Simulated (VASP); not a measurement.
# SnO2 (Cassiterite) (P4_2/mnm) in VASP: a series of runs, part 2 of 2

VASP 6.6.1.

### 3 Single point, PBEsol

Input file INCAR:

```
SYSTEM = SnO2
PREC = Accurate ; ENCUT = 520
EDIFF = 1E-7 ; ISMEAR = 0
SIGMA = 0.01 ; LREAL = .False.
LASPH = .True. ; NELM = 60
ALGO = Normal ; ISIF = 2
LWAVE = .False. ; LCHARG = .False.
GGA = PS ; NBANDS = 35
LUSENCCL = .False.
```

Input file KPOINTS:

```
regular mesh
0
Gamma
  4 4 6
  0 0 0
```

Input file POSCAR:

```
SnO2
1.0
    4.7380000000      0.0000000000      0.0000000000
    0.0000000000      4.7380000000      0.0000000000
    0.0000000000      0.0000000000      3.1865000000
Sn O
2 4
Direct
    0.0000000000      0.0000000000      0.0000000000
    0.5000000000      0.5000000000      0.5000000000
    0.3057658658      0.3057658658      0.0000000000
    0.1942341342      0.8057658658      0.5000000000
    0.6942341342      0.6942341342      0.0000000000
    0.8057658658      0.1942341342      0.5000000000
```

Potentials or basis: VASP PAW PBE potentials, release 64 (Sn_d, O).

Command:

```bash
$ cat potpaw_PBE.64/Sn_d/POTCAR potpaw_PBE.64/O/POTCAR > POTCAR
$ mpirun -np 1 vasp_std > vasp.out
```

OUTCAR:

```text
SYSTEM = SnO2
   PREC = Accurate
   ENCUT = 520
   EDIFF = 1E-7
   ISMEAR = 0
   LREAL = .False.
   LASPH = .True.
   NELM = 60
   ISIF = 2
   GGA = PS

 ion  position               nearest neighbor table
   1  0.000  0.000  0.000-   3 2.05   5 2.05   4 2.06   6 2.06   4 2.06   6 2.06   2 3.71   2 3.71
                             2 3.71   2 3.71   2 3.71   2 3.71   2 3.71   2 3.71
   2  0.500  0.500  0.500-   4 2.05   6 2.05   5 2.06   3 2.06   3 2.06   5 2.06   1 3.71   1 3.71
                             1 3.71   1 3.71   1 3.71   1 3.71   1 3.71   1 3.71
   3  0.306  0.306  0.000-   1 2.05   2 2.06   2 2.06
   4  0.194  0.806  0.500-   2 2.05   1 2.06   1 2.06
   5  0.694  0.694  0.000-   1 2.05   2 2.06   2 2.06
   6  0.806  0.194  0.500-   2 2.05   1 2.06   1 2.06

  LATTYP: Found a simple tetragonal cell.
 ALAT       =     4.7380000000
 C/A-ratio  =     0.6725411566

  Lattice vectors:

 A1 = (   4.7380000000,   0.0000000000,   0.0000000000)
 A2 = (   0.0000000000,   4.7380000000,   0.0000000000)
 A3 = (   0.0000000000,   0.0000000000,   3.1865000000)

Analysis of symmetry for initial positions (statically):
=====================================================================
 Subroutine PRICEL returns:
 Original cell was already a primitive cell.

 Routine SETGRP: Setting up the symmetry group for a
 simple tetragonal supercell.

 Subroutine GETGRP returns: Found 16 space group operations
 (whereof  8 operations were pure point group operations)
 out of a pool of 16 trial point group operations.

The static configuration has the point symmetry D_2h.
 The point group associated with its full space group is D_4h.

Analysis of symmetry for dynamics (positions and initial velocities):
=====================================================================
 Subroutine PRICEL returns:
 Original cell was already a primitive cell.

[... 137 lines left out ...]
  Fermi-wavevector in a.u.,A,eV,Ry     =   1.472000  2.781677 29.480903  2.166785
  Thomas-Fermi vector in A             =   2.587068
   LORBIT       =      0    0 simple, 1 ext, 2 COOP (PROOUT), +10 PAW based schemes
   GGA     = PS    functional components
   LHFCALC =     F    Hartree Fock is set to
   AEXX    =    0.0000 exact exchange contribution
   IVDW    =     0    specifies the selected vdW correction
   LEPSILON=     F    determine dielectric tensor
   LRPA    =     F    only Hartree local field effects (RPA)
 non-spin polarized calculation
 Gauss-broadening in eV      SIGMA  =   0.01
  energy-cutoff  :      520.00
  volume of cell :       71.53
 maximum number of plane-waves:      1992
 NGX is ok and might be reduce to    36
   NGX = 17   NGY = 17   NGZ = 11

 number of electron      51.9999990 magnetization

 Free energy of the ion-electron system (eV)
  ---------------------------------------------------
  ext. energy  EPLUGINS =         0.00000000
  ---------------------------------------------------
  free energy    TOTEN  =       -39.63918906 eV

  energy without entropy =      -39.63918906  energy(sigma->0) =      -39.63918906

 E-fermi :   6.1130     XC(G=0): -11.5377

 val. band max:        6.0230894091   @ k =   0.0000   0.0000   0.0000
 cond. band min:       7.1712111936   @ k =   0.0000   0.0000   0.0000
 fundamental gap:      1.1481217844
 Fermi energy:         6.1130104768

 k-point     1 :       0.0000    0.0000    0.0000
  band No.  band energies     occupation
      1     -15.0216      2.00000
      2     -14.2231      2.00000
      3     -13.9449      2.00000
      4     -13.9187      2.00000
      5     -13.9187      2.00000
      6     -13.8528      2.00000
[... 901 lines left out ...]
     34      17.0376      0.00000
     35      18.9615      0.00000

------------------------ aborting loop because EDIFF is reached ----------------------------------------

  FORCE on cell =-STRESS in cart. coord.  units (eV):
  Direction    XX          YY          ZZ          XY          YZ          ZX
  --------------------------------------------------------------------------------------
  -------------------------------------------------------------------------------------
  Total        2.0048087      2.0048087      2.7831150      0.0000000      0.0000000      0.0000000
  in kB       44.9034260     44.9034260     62.3358229      0.0000000      0.0000000      0.0000000
  external PRESSURE =      50.7142250 kB  Pullay stress =       0.0000000 kB

 VOLUME and BASIS-vectors are now :
 -----------------------------------------------------------------------------
  energy-cutoff  :      520.00
  volume of cell :       71.53
      direct lattice vectors                 reciprocal lattice vectors
     4.738000000  0.000000000  0.000000000     0.211059519  0.000000000  0.000000000
     0.000000000  4.738000000  0.000000000     0.000000000  0.211059519  0.000000000
     0.000000000  0.000000000  3.186500000     0.000000000  0.000000000  0.313823945

 POSITION                                       TOTAL-FORCE (eV/Angst)
 -----------------------------------------------------------------------------------
      0.00000      0.00000      0.00000         0.000000      0.000000      0.000000
      2.36900      2.36900      1.59325         0.000000      0.000000      0.000000
      1.44872      1.44872      0.00000        -0.011314     -0.011314     -0.000000
      0.92028      3.81772      1.59325         0.011314     -0.011314     -0.000000
      3.28928      3.28928      0.00000         0.011314      0.011314      0.000000
      3.81772      0.92028      1.59325        -0.011314      0.011314      0.000000
 -----------------------------------------------------------------------------------
    total drift:                                0.000000      0.000000      0.000000

  FREE ENERGIE OF THE ION-ELECTRON SYSTEM (eV)
  ---------------------------------------------------
  free  energy   TOTEN  =       -39.6391890593 eV

  energy  without entropy=      -39.6391890593  energy(sigma->0) =      -39.63918906
```

OSZICAR:

```text
N       E                     dE             d eps       ncg     rms          rms(c)
DAV:   1     0.625799123119E+03    0.62580E+03   -0.25628E+04  1882   0.231E+03
DAV:   2     0.554897038079E+02   -0.57031E+03   -0.53698E+03  1808   0.607E+02
DAV:   3    -0.399287814937E+02   -0.95418E+02   -0.93816E+02  1801   0.208E+02
DAV:   4    -0.450204417522E+02   -0.50917E+01   -0.50519E+01  2124   0.509E+01
DAV:   5    -0.451504090430E+02   -0.12997E+00   -0.12976E+00  2127   0.862E+00    0.151E+01
DAV:   6    -0.396336790451E+02    0.55167E+01   -0.15081E+01  2579   0.611E+01    0.619E+00
DAV:   7    -0.396938520536E+02   -0.60173E-01   -0.17720E+00  1909   0.734E+00    0.318E+00
DAV:   8    -0.396484307796E+02    0.45421E-01   -0.16772E-01  2456   0.387E+00    0.695E-01
DAV:   9    -0.396387072236E+02    0.97236E-02   -0.30217E-02  2739   0.297E+00    0.123E-01
DAV:  10    -0.396391385664E+02   -0.43134E-03   -0.33466E-03  2163   0.444E-01    0.510E-02
DAV:  11    -0.396391901518E+02   -0.51585E-04   -0.13809E-04  2346   0.807E-02    0.158E-02
DAV:  12    -0.396391906245E+02   -0.47271E-06   -0.79681E-06  2478   0.229E-02    0.917E-03
DAV:  13    -0.396391889996E+02    0.16250E-05   -0.55836E-06  2418   0.380E-02    0.231E-03
DAV:  14    -0.396391890593E+02   -0.59744E-07   -0.42242E-07  1961   0.531E-03
   1 F= -.39639189E+02 E0= -.39639189E+02  d E =-.449757E-39
```

stdout:

```text
Offloading initialized ...    1 GPUs detected
 POSCAR found type information on POSCAR SnO
 POSCAR found :  2 types and       6 ions
 scaLAPACK will be used selectively (only on CPU)
 -----------------------------------------------------------------------------
|                                                                             |
|                                                                             |
|     You enforced a specific xc type in the INCAR file but a different       |
|     I HOPE YOU KNOW WHAT YOU ARE DOING!                                     |
|                                                                             |
 -----------------------------------------------------------------------------

 LDA part: xc-table for (Slater+PW92), standard interpolation
 POSCAR, INCAR and KPOINTS ok, starting setup
 FFT: planning ... GRIDC
 FFT: planning ... GRID_SOFT
 FFT: planning ... GRID
 WAVECAR not read
 entering main loop
```

It took 89 s on 1 × NVIDIA H100 80GB with 1 thread of AMD EPYC 7R13 (Zen 3), shared host; peak memory 1.2 GiB.

What came out:

```
Free energy            : -39.6392 eV
Pressure               : 5.1 GPa
Largest force          : 0.016 eV/Å
Band gap on the k mesh : 1.15 eV, direct
```

Forces on the atoms (eV/Å):
```
Sn   0.000  0.000  0.000
Sn   0.000  0.000  0.000
O   -0.011 -0.011  0.000
O    0.011 -0.011  0.000
O    0.011  0.011  0.000
O   -0.011  0.011  0.000
```

Levels at points of the mesh, in eV from the valence-band top:
```
           k point  band 23  band 24  band 25  band 26  band 27  band 28  band 29  band 30
(0.00, 0.00, 0.00)    -1.26    -0.80    -0.80     0.00     1.15     6.07     6.15     6.15
(0.50, 0.00, 0.00)    -1.21    -1.21    -0.65    -0.65     4.35     4.35     6.94     6.94
(0.50, 0.50, 0.00)    -1.34    -1.34    -0.92    -0.92     4.78     4.78     7.39     7.39
(0.00, 0.00, 0.50)    -1.70    -1.70    -1.28    -1.28     6.11     6.11     9.58     9.58
(0.50, 0.00, 0.50)    -1.13    -1.13    -0.72    -0.72     6.39     6.39     7.89     7.89
(0.50, 0.50, 0.50)    -0.98    -0.98    -0.85    -0.85     4.73     4.73     8.73     8.73
```

Caveat: the PAW data sets were made with another functional, which shifts forces and pressure a little; spin-orbit coupling is left out, which moves the levels of the heavy elements. A hybrid or GW would open this gap; PBEsol tends to underestimate it.

### 4 Single point, r2SCAN

POSCAR is that of step 3.

Input file INCAR.step1:

```
SYSTEM = SnO2
ALGO = Normal ; EDIFF = 1E-4
ENCUT = 520 ; GGA = PE
ISMEAR = 0 ; LASPH = .TRUE.
LCHARG = .FALSE. ; LREAL = .FALSE.
LUSENCCL = .FALSE. ; LWAVE = .TRUE.
NBANDS = 35 ; NELM = 80
PREC = Accurate ; SIGMA = 0.01
```

Input file INCAR.step2:

```
SYSTEM = SnO2
ALGO = Normal ; EDIFF = 1E-7
ENCUT = 520 ; ISIF = 2
ISMEAR = 0 ; ISTART = 1
LASPH = .TRUE. ; LCHARG = .FALSE.
LMIXTAU = .TRUE. ; LREAL = .FALSE.
LUSENCCL = .FALSE. ; LWAVE = .FALSE.
METAGGA = R2SCAN ; NBANDS = 35
NELM = 80 ; PREC = Accurate
SIGMA = 0.01
```

Input file KPOINTS:

```
k-points
0
G
  4 4 6
  0 0 0
```

Command:

```bash
$ cat potpaw_PBE.64/Sn_d/POTCAR potpaw_PBE.64/O/POTCAR > POTCAR
$ cp INCAR.step1 INCAR
$ mpirun -np 1 vasp_std > vasp.out
$ cp INCAR.step2 INCAR
$ mpirun -np 1 vasp_std > vasp.out
```

It took 2.9 min on 1 × NVIDIA H100 80GB with 1 thread of AMD EPYC 7R13 (Zen 3), shared host; peak memory 1.2 GiB.

The run converged. Its results:

- Free energy: -84.6110 eV
- Pressure: 4.2 GPa
- Largest force: 0.054 eV/Å
- Band gap on the k mesh: 1.96 eV, direct

Forces on the atoms (eV/Å):
```
Sn   0.000  0.000  0.000
Sn   0.000  0.000  0.000
O   -0.038 -0.038  0.000
O    0.038 -0.038  0.000
O    0.038  0.038  0.000
O   -0.038  0.038  0.000
```

Stress tensor (GPa, compression positive):
```
3.74 0.00 0.00
0.00 3.74 0.00
0.00 0.00 5.03
```

Levels at points of the mesh, in eV from the valence-band top:
| k point | band 23 | band 24 | band 25 | band 26 | band 27 | band 28 | band 29 | band 30 |
| --- | --- | --- | --- | --- | --- | --- | --- | --- |
| (0.00, 0.00, 0.00) | -1.21 | -0.79 | -0.79 | 0.00 | 1.96 | 6.95 | 7.13 | 7.13 |
| (0.50, 0.00, 0.00) | -1.17 | -1.17 | -0.63 | -0.63 | 5.16 | 5.16 | 7.89 | 7.89 |
| (0.50, 0.50, 0.00) | -1.29 | -1.29 | -0.94 | -0.94 | 5.61 | 5.61 | 8.33 | 8.33 |
| (0.00, 0.00, 0.50) | -1.71 | -1.71 | -1.29 | -1.29 | 7.04 | 7.04 | 10.63 | 10.63 |
| (0.50, 0.00, 0.50) | -1.13 | -1.13 | -0.67 | -0.67 | 7.32 | 7.32 | 8.97 | 8.97 |
| (0.50, 0.50, 0.50) | -0.97 | -0.97 | -0.87 | -0.87 | 5.67 | 5.67 | 9.73 | 9.73 |

Caveat: the PAW data sets were made with another functional, which shifts forces and pressure a little; spin-orbit coupling is left out, which moves the levels of the heavy elements. r2SCAN opens gaps a little over a GGA but as a rule still falls short of measured ones.

### 5 Overview

| level | potentials or basis | gap on the mesh (eV) | pressure (GPa) | largest force (eV/Å) |
| --- | --- | --- | --- | --- |
| LDA | VASP PAW LDA potentials, release 64 (Sn_d, O) | 1.14 | 0.0 | 0.03 |
| PBEsol | VASP PAW PBE potentials, release 64 (Sn_d, O) | 1.15 | 5.1 | 0.02 |
| r2SCAN | VASP PAW PBE potentials, release 64 (Sn_d, O) | 1.96 | 4.2 | 0.05 |

Alike in all rows: task single point; no spin polarisation; cell as given; k mesh 4 × 4 × 6; cutoff (eV) 520; smearing gaussian 0.01 eV.

Caveats: spin-orbit coupling is left out, which moves the levels of the heavy elements; the PAW data sets were made with another functional, which shifts forces and pressure a little (some runs).

Total energies depend on the potentials used, so only differences within one code and one set of settings carry meaning.
